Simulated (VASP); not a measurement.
# TaO2 (P4_2/mnm) in VASP: notebook

TaO2 is run at these levels: PBEsol; tasks: single point, relaxation of shape and atoms at fixed volume.

Program: VASP 6.6.1. These are calculated values, not measurements. Logs are shortened: lines on timing, memory, paths and dates and some standing lists are left out, and cuts for length are marked.

**1. The cell of the first run**

Symmetry: P4_2/mnm, No. 136, tetragonal system. The conventional cell has a = 5.042 Å, b = 5.042 Å, c = 2.914 Å, α = 90.00°, β = 90.00°, γ = 90.00°. Within 2.7 Å of Ta (site symmetry mmm) lie 6 O at 2.06 to 2.10 Å. Within 2.7 Å of O (site symmetry m2m) lie 3 Ta at 2.06 to 2.10 Å.

**2. Single point, PBEsol (12.35 Å³/atom)**

File INCAR:

```
  PREC = Accurate
  ENCUT = 520
  EDIFF = 1E-6
  ISMEAR = 0
  SIGMA = 0.1
  LREAL = False
  LASPH = True
  NELM = 60
  ALGO = Normal
  ISIF = 2
  LWAVE = False
  LCHARG = True
  GGA = PS
  LELF = True
  LVHAR = True
  NBANDS = 32
```

File KPOINTS:

```
Automatic mesh
0
Gamma
  8 8 12
```

File POSCAR:

```
TaO2
1.0
    5.0419522064      0.0000000000      0.0000000000
    0.0000000000      5.0419522064      0.0000000000
    0.0000000000      0.0000000000      2.9137682589
Ta O
2 4
Direct
    0.0000000000      0.0000000000      0.5000000000
    0.5000000000      0.5000000000      0.0000000000
    0.7115386822      0.2884613178      0.5000000000
    0.2884613178      0.7115386822      0.5000000000
    0.2115386822      0.2115386822      0.0000000000
    0.7884613178      0.7884613178      0.0000000000
```

Potentials or basis: VASP PAW PBE potentials, release 64 (Ta_pv, O).

Run with:

```
> cat potpaw_PBE.64/Ta_pv/POTCAR potpaw_PBE.64/O/POTCAR > POTCAR
> mpirun -np 1 vasp_std > vasp.out
```

OUTCAR:

```text
PREC = Accurate
   ENCUT = 520
   EDIFF = 1E-6
   ISMEAR = 0
   LREAL = False
   LASPH = True
   NELM = 60
   ISIF = 2
   GGA = PS

 ion  position               nearest neighbor table
   1  0.000  0.000  0.500-   3 2.06   4 2.06   5 2.10   6 2.10   5 2.10   6 2.10
   2  0.500  0.500  0.000-   5 2.06   6 2.06   3 2.10   4 2.10   3 2.10   4 2.10
   3  0.712  0.288  0.500-   1 2.06   2 2.10   2 2.10
   4  0.288  0.712  0.500-   1 2.06   2 2.10   2 2.10
   5  0.212  0.212  0.000-   2 2.06   1 2.10   1 2.10
   6  0.788  0.788  0.000-   2 2.06   1 2.10   1 2.10

  LATTYP: Found a simple tetragonal cell.
 ALAT       =     5.0419522064
 C/A-ratio  =     0.5779047757

  Lattice vectors:

 A1 = (   5.0419522064,   0.0000000000,   0.0000000000)
 A2 = (   0.0000000000,   5.0419522064,   0.0000000000)
 A3 = (   0.0000000000,   0.0000000000,   2.9137682589)

Analysis of symmetry for initial positions (statically):
=====================================================================
 Subroutine PRICEL returns:
 Original cell was already a primitive cell.

 Routine SETGRP: Setting up the symmetry group for a
 simple tetragonal supercell.

 Subroutine GETGRP returns: Found 16 space group operations
 (whereof  8 operations were pure point group operations)
 out of a pool of 16 trial point group operations.

The static configuration has the point symmetry D_2h.
 The point group associated with its full space group is D_4h.

Analysis of symmetry for dynamics (positions and initial velocities):
=====================================================================
 Subroutine PRICEL returns:
 Original cell was already a primitive cell.

 Routine SETGRP: Setting up the symmetry group for a
 simple tetragonal supercell.

 Subroutine GETGRP returns: Found 16 space group operations
 (whereof  8 operations were pure point group operations)
 out of a pool of 16 trial point group operations.

The dynamic configuration has the point symmetry D_2h.
 The point group associated with its full space group is D_4h.

 Subroutine INISYM returns: Found 16 space group operations
 (whereof  8 operations are pure point group operations),
 and found     1 'primitive' translations

----------------------------------------------------------------------------------------

                                     Primitive cell

  volume of cell :      74.0717

  direct lattice vectors                    reciprocal lattice vectors
     5.041952206  0.000000000  0.000000000     0.198335874  0.000000000  0.000000000
     0.000000000  5.041952206  0.000000000     0.000000000  0.198335874  0.000000000
     0.000000000  0.000000000  2.913768259     0.000000000  0.000000000  0.343198193

  length of vectors
     5.041952206  5.041952206  2.913768259     0.198335874  0.198335874  0.343198193

  position of ions in fractional coordinates (direct lattice)
     0.000000000  0.000000000  0.500000000
     0.500000000  0.500000000  0.000000000
     0.711538682  0.288461318  0.500000000
     0.288461318  0.711538682  0.500000000
     0.211538682  0.211538682  0.000000000
     0.788461318  0.788461318  0.000000000

  ion indices of the primitive-cell ions
   primitive index   ion index
                 1           1
                 2           2
                 3           3
                 4           4
                 5           5
                 6           6

----------------------------------------------------------------------------------------

 KPOINTS: Automatic mesh

Automatic generation of k-mesh.
 Grid dimensions read from file:
 generate k-points for:    8    8   12

 Generating k-lattice:

  Cartesian coordinates                     Fractional coordinates (reciprocal lattice)
     0.024791984  0.000000000  0.000000000     0.125000000  0.000000000  0.000000000
     0.000000000  0.024791984  0.000000000     0.000000000  0.125000000  0.000000000
     0.000000000  0.000000000  0.028599849     0.000000000  0.000000000  0.083333333

  Length of vectors
     0.024791984  0.024791984  0.028599849

  Shift w.r.t. Gamma in fractional coordinates (k-lattice)
     0.000000000  0.000000000  0.000000000

 Subroutine IBZKPT returns following result:
 ===========================================

 Found    105 irreducible k-points:

 Following reciprocal coordinates:
            Coordinates               Weight
  0.000000  0.000000  0.000000      1.000000
  0.125000  0.000000  0.000000      4.000000
  0.250000  0.000000  0.000000      4.000000
  0.375000  0.000000  0.000000      4.000000
  0.500000  0.000000  0.000000      2.000000
  0.125000  0.125000  0.000000      4.000000
[... 16 lines left out ...]
  0.375000  0.125000  0.083333     16.000000
  0.500000  0.125000  0.083333      8.000000
 [... further k-points ...]
   k-points           NKPTS =    105   k-points in BZ     NKDIM =    105   number of bands    NBANDS=     32
   number of dos      NEDOS =    301   number of ions     NIONS =      6
   total plane-waves  NPLWV =  38400
   dimension x,y,z NGX =    40 NGY =   40 NGZ =   24
   dimension x,y,z NGXF=    80 NGYF=   80 NGZF=   48
   ions per type =               2   4
   NGX,Y,Z   is equivalent  to a cutoff of  13.19, 13.19, 13.69 a.u.
   NGXF,Y,Z  is equivalent  to a cutoff of  26.38, 26.38, 27.39 a.u.
 SYSTEM =  unknown system
   PREC   = accura    normal or accurate (medium, high low for compatibility)
   ISTART =      0    job   : 0-new  1-cont  2-samecut
   ICHARG =      2    charge: 1-file 2-atom 10-const
   ISPIN  =      1    spin polarized calculation?
   LNONCOLLINEAR =      F non collinear calculations
   LSORBIT =      F    spin-orbit coupling
   LASPH  =      T    aspherical Exc in radial PAW
   ENCUT  =  520.0 eV  38.22 Ry    6.18 a.u.   9.37  9.37  5.42*2*pi/ulx,y,z
   NELM   =     60;   NELMIN=  2; NELMDL= -5     # of ELM steps
   EDIFF  = 0.1E-05   stopping-criterion for ELM
   LREAL  =      F    real-space projection
   EDIFFG = 0.1E-04   stopping-criterion for IOM
   NSW    =      0    number of steps for IOM
   IBRION =     -1    ionic relax: 0-MD 1-quasi-New 2-CG
   NFREE  =      0    steps in history (QN), initial steepest desc. (CG)
   ISIF   =      2    stress and relaxation
   ISYM   =      2    0-nonsym 1-usesym 2-fastsym
   POTIM  = 0.5000    time-step for ionic-motion
   TEBEG  =    0.0;   TEEND  =   0.0 temperature during run
   PSTRESS=    0.0 pullay stress
   NELECT =      46.0000    total number of electrons
   NUPDOWN=      -1.0000    fix difference up-down
   EMIN   =  10.00;   EMAX   =-10.00  energy-range for DOS
   EFERMI =   0.00;   METHOD = LEGACY
   ISMEAR =     0;   SIGMA  =   0.10  broadening in eV -4-tet -1-fermi 0-gaus
   EFERMI_NEDOS =   21; number of points for ismear=-14 and -15
   IALGO  =     38    algorithm
   IMIX   =      4    mixing-type and parameters
     AMIX     =   0.40;   BMIX     =  1.00
     AMIX_MAG =   1.60;   BMIX_MAG =  1.00
  volume/ion in A,a.u.               =      12.35        83.31
  Fermi-wavevector in a.u.,A,eV,Ry     =   1.396722  2.639422 26.542683  1.950832
  Thomas-Fermi vector in A             =   2.520048
   LORBIT       =      0    0 simple, 1 ext, 2 COOP (PROOUT), +10 PAW based schemes
   GGA     = PS    functional components
   LHFCALC =     F    Hartree Fock is set to
   AEXX    =    0.0000 exact exchange contribution
   IVDW    =     0    specifies the selected vdW correction
   LEPSILON=     F    determine dielectric tensor
   LRPA    =     F    only Hartree local field effects (RPA)
 non-spin polarized calculation
 Gauss-broadening in eV      SIGMA  =   0.10
  energy-cutoff  :      520.00
  volume of cell :       74.07
 maximum number of plane-waves:      2017
 NGX is ok and might be reduce to    40
   NGX = 19   NGY = 19   NGZ = 11

 number of electron      46.0000000 magnetization

 Free energy of the ion-electron system (eV)
  ---------------------------------------------------
  ext. energy  EPLUGINS =         0.00000000
  ---------------------------------------------------
  free energy    TOTEN  =       -61.59348965 eV

  energy without entropy =      -61.57732349  energy(sigma->0) =      -61.58540657

 E-fermi :   5.0263     XC(G=0): -11.4183

 val. band max:        5.0208973297   @ k =   0.5000   0.2500   0.4167
 cond. band min:       5.0279245131   @ k =   0.2500   0.1250   0.5000
 fundamental gap:      0.0070271835
 Fermi energy:         5.0263478983

 k-point     1 :       0.0000    0.0000    0.0000
  band No.  band energies     occupation
      1     -31.4660      2.00000
      2     -31.4660      2.00000
      3     -31.1892      2.00000
      4     -31.1892      2.00000
      5     -30.9117      2.00000
      6     -30.8886      2.00000
[... 24 lines left out ...]
     31      10.9144      0.00000
     32      10.9144      0.00000

 k-point     2 :       0.1250    0.0000    0.0000
  band No.  band energies     occupation
      1     -31.4635      2.00000
      2     -31.4634      2.00000
      3     -31.1923      2.00000
      4     -31.1922      2.00000
      5     -30.9108      2.00000
      6     -30.8895      2.00000
[... 24 lines left out ...]
     31      10.8199      0.00000
     32      10.8337      0.00000

 k-point     3 :       0.2500    0.0000    0.0000
  band No.  band energies     occupation
      1     -31.4570      2.00000
      2     -31.4567      2.00000
      3     -31.2000      2.00000
      4     -31.1996      2.00000
      5     -30.9083      2.00000
      6     -30.8920      2.00000
[... 24 lines left out ...]
     31      10.5838      0.00000
     32      10.6228      0.00000

 k-point     4 :       0.3750    0.0000    0.0000
  band No.  band energies     occupation
      1     -31.4500      2.00000
      2     -31.4497      2.00000
      3     -31.2080      2.00000
      4     -31.2077      2.00000
      5     -30.9046      2.00000
      6     -30.8957      2.00000
[... 24 lines left out ...]
     31      10.3363      0.00000
     32      10.3765      0.00000

 k-point     5 :       0.5000    0.0000    0.0000
  band No.  band energies     occupation
      1     -31.4468      2.00000
      2     -31.4468      2.00000
      3     -31.2113      2.00000
      4     -31.2113      2.00000
      5     -30.9002      2.00000
      6     -30.9002      2.00000
[... 584 lines left out ...]
     31      10.4903      0.00000
     32      10.8226      0.00000

 k-point    22 :       0.2500    0.1250    0.0833
  band No.  band energies     occupation
      1     -31.4585      2.00000
      2     -31.4445      2.00000
      3     -31.1979      2.00000
      4     -31.1823      2.00000
      5     -30.9630      2.00000
      6     -30.9487      2.00000
[... 24 lines left out ...]
     31      10.2045      0.00000
     32      10.7056      0.00000

 k-point    23 :       0.3750    0.1250    0.0833
  band No.  band energies     occupation
      1     -31.4526      2.00000
      2     -31.4424      2.00000
      3     -31.2007      2.00000
      4     -31.1893      2.00000
      5     -30.9596      2.00000
      6     -30.9519      2.00000
[... 24 lines left out ...]
     31       9.9655      0.00000
     32      10.4253      0.00000

 k-point    24 :       0.5000    0.1250    0.0833
  band No.  band energies     occupation
      1     -31.4459      2.00000
      2     -31.4459      2.00000
      3     -31.1970      2.00000
      4     -31.1970      2.00000
      5     -30.9557      2.00000
      6     -30.9557      2.00000
[... 24 lines left out ...]
     31      10.0840      0.00000
     32      10.0840      0.00000

 [... further k-points ...]

------------------------ aborting loop because EDIFF is reached ----------------------------------------

  FORCE on cell =-STRESS in cart. coord.  units (eV):
  Direction    XX          YY          ZZ          XY          YZ          ZX
  --------------------------------------------------------------------------------------
  -------------------------------------------------------------------------------------
  Total       -6.2039587     -6.2039587     -6.0871403     -0.0000000      0.0000000      0.0000000
  in kB     -134.1921236   -134.1921236   -131.6653324     -0.0000000      0.0000000      0.0000000
  external PRESSURE =    -133.3498598 kB  Pullay stress =       0.0000000 kB

 VOLUME and BASIS-vectors are now :
 -----------------------------------------------------------------------------
  energy-cutoff  :      520.00
  volume of cell :       74.07
      direct lattice vectors                 reciprocal lattice vectors
     5.041952206  0.000000000  0.000000000     0.198335874  0.000000000  0.000000000
     0.000000000  5.041952206  0.000000000     0.000000000  0.198335874  0.000000000
     0.000000000  0.000000000  2.913768259     0.000000000  0.000000000  0.343198193

 POSITION                                       TOTAL-FORCE (eV/Angst)
 -----------------------------------------------------------------------------------
      0.00000      0.00000      1.45688         0.000000      0.000000      0.000000
      2.52098      2.52098      0.00000         0.000000      0.000000      0.000000
      3.58754      1.45441      1.45688         0.003249     -0.003249      0.000000
      1.45441      3.58754      1.45688        -0.003249      0.003249     -0.000000
      1.06657      1.06657      0.00000         0.003249      0.003249     -0.000000
      3.97538      3.97538      0.00000        -0.003249     -0.003249      0.000000
 -----------------------------------------------------------------------------------
    total drift:                                0.000000     -0.000000     -0.000000

  FREE ENERGIE OF THE ION-ELECTRON SYSTEM (eV)
  ---------------------------------------------------
  free  energy   TOTEN  =       -61.5934896462 eV

  energy  without entropy=      -61.5773234944  energy(sigma->0) =      -61.58540657
```

Wall time 2.3 min (1 thread of Intel Xeon 6975P-C (Granite Rapids), shared host); peak memory 0.32 GiB.

What came out:

```
Free energy            : -61.5935 eV
Pressure               : -13.3 GPa
Largest force          : 0.005 eV/Å
Band gap on the k mesh : zero (bands 23 and 24 overlap by 2.51 eV)
```

Forces in eV/Å, atoms in the order of the input:
```
Ta   0.000  0.000  0.000
Ta   0.000  0.000  0.000
O    0.003 -0.003  0.000
O   -0.003  0.003  0.000
O    0.003  0.003  0.000
O   -0.003 -0.003  0.000
```

Levels at points of the mesh, in eV from the Fermi level:
```csv
k point,band 21,band 22,band 23,band 24,band 25,band 26
"(0.00, 0.00, 0.00)",-3.61,-3.11,-1.58,-1.25,0.44,1.55
"(0.50, 0.00, 0.00)",-3.78,-3.78,-0.68,-0.68,2.11,2.11
"(0.50, 0.50, 0.00)",-3.95,-3.95,-1.45,-1.45,1.59,1.59
"(0.00, 0.00, 0.50)",-4.32,-4.32,1.06,1.06,1.38,1.38
"(0.50, 0.00, 0.50)",-4.10,-4.10,-0.52,-0.52,2.00,2.00
"(0.50, 0.50, 0.50)",-3.76,-3.76,0.62,0.62,0.95,0.95
```

Caveat: the cell stands under tension; the PAW data sets were made with another functional, which shifts forces and pressure a little; spin-orbit coupling is left out, which moves the levels of the heavy elements.

(Continued in part 2 of 2.)
